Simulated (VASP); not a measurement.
**SnI8: single point with PBE**

Slab: SnI8, a slab with vacuum.

```
I Sn
1.0
     6.12000    0.00000    0.00000
     0.00000    6.12000    0.00000
     0.00000    0.00000   24.18000
I Sn
8 1
Direct
  0.75000 0.75000 0.31017
  0.25000 0.25000 0.31017
  0.25000 0.75000 0.43672
  0.75000 0.25000 0.43672
  0.75000 0.75000 0.56328
  0.25000 0.25000 0.56328
  0.25000 0.75000 0.68983
  0.75000 0.25000 0.68983
  0.00000 0.00000 0.50000
```

The cell isn't the ideal one: the (1 0 0) slab of SnI4, cut from the database cell, not relaxed.

```json
{
 "Program": "VASP 6.6.1",
 "Task": "single point",
 "Functional": "PBE",
 "Potentials or basis": "VASP PAW PBE potentials, release 64 (I, Sn_d)",
 "Cutoff": "520 eV",
 "k mesh": "5 × 5 × 1",
 "Occupations": "fermi-dirac, width 0.05 eV",
 "Spin": "no spin polarisation"
}
```

The largest force is 0.670 eV/Å and the band gap on the k mesh is none (metal or under the smearing width).

Forces in eV/Å, atoms in the order of the input:
```
I   -0.036 -0.036  0.025
I    0.036  0.036  0.025
I    0.344 -0.344 -0.462
I   -0.344  0.344 -0.462
I   -0.344 -0.344  0.462
I    0.344  0.344  0.462
I    0.036 -0.036 -0.025
I   -0.036  0.036 -0.025
Sn   0.000  0.000  0.000
```

Levels at points of the mesh, in eV from the Fermi level:
| k point | band 32 | band 33 | band 34 | band 35 | band 36 | band 37 | band 38 | band 39 |
| --- | --- | --- | --- | --- | --- | --- | --- | --- |
| (0.00, 0.00, 0.00) | -0.21 | -0.10 | 0.08 | 0.08 | 0.14 | 0.14 | 1.72 | 3.77 |

It took 4.5 min on 1 thread of Intel(R) Xeon(R) 6975P-C (Granite Rapids), with other jobs on the host, peak memory 0.87 GiB.

Spin-orbit coupling is left out, which matters for the levels of I.
